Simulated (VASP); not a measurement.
Wanted: the native input for a VASP 6.6.1 run.

* Task: single point
* Functional: PBE
* Potentials or basis: VASP PAW PBE potentials, release 64 (B, Pt, Na_pv)
* Cutoff: 520 eV
* k mesh: 3 × 3 × 3
* Occupations: gaussian, width 0.1 eV
* Spin: no spin polarisation
* Dipole correction: no
* Further INCAR settings: ALGO = Normal; EDIFF = 1e-07; NBANDS = 46

The structure of NaB2Pt6 (a cell with a defect) lies in POSCAR:

```
NaB2Pt6
1.0
    2.7455460000      4.7554220000      0.0000000000
   -2.7455460000      4.7554220000      0.0000000000
    0.0000000000      0.0000000000      5.4485260000
B Pt Na
2 6 1
Direct
    0.3362790587      0.3298857948      0.4985930140
    0.6696124621      0.6632191983      0.4985928304
    0.5029456553      0.4965523914      0.2419360759
    0.5029455783     -0.0034473213      0.2419360759
    0.0029452910      0.4965527556      0.2419362595
    0.0029453680      0.4965524684      0.7577621911
    0.5029451859     -0.0034473495      0.7577621911
    0.5029455501      0.4965522863      0.7577623746
    0.0029458374     -0.0034477907     -0.0861583481
```

One way to write it, as run:

INCAR

```
SYSTEM = NaB2Pt6
ALGO = Normal
EDIFF = 1E-7
ENCUT = 520
GGA = PE
ISIF = 2
ISMEAR = 0
LASPH = .TRUE.
LCHARG = .TRUE.
LELF = .TRUE.
LREAL = .FALSE.
LVHAR = .TRUE.
LWAVE = .FALSE.
NBANDS = 46
NELM = 60
PREC = Accurate
SIGMA = 0.1
```

KPOINTS

```
k-points
0
G
  3 3 3
  0 0 0
```

Potentials or basis: VASP PAW PBE potentials, release 64 (B, Pt, Na_pv).

Launch:

```sh
$ cat potpaw_PBE.64/B/POTCAR potpaw_PBE.64/Pt/POTCAR potpaw_PBE.64/Na_pv/POTCAR > POTCAR
$ mpirun -np 1 vasp_std > vasp.out
```

It gave:

```yaml
Pressure: 5.4 GPa
Largest_force: 0.638 eV/Å
Band_gap_on_the_k_mesh: none (metal or under the smearing width)
```

Caveat: the k mesh is coarse (spacing up to 0.44 Å⁻¹), so the values aren't converged.

Wall time 30 s on 1 thread of Intel(R) Xeon(R) 6975P-C (Granite Rapids) (shared host), peak memory 0.26 GiB.
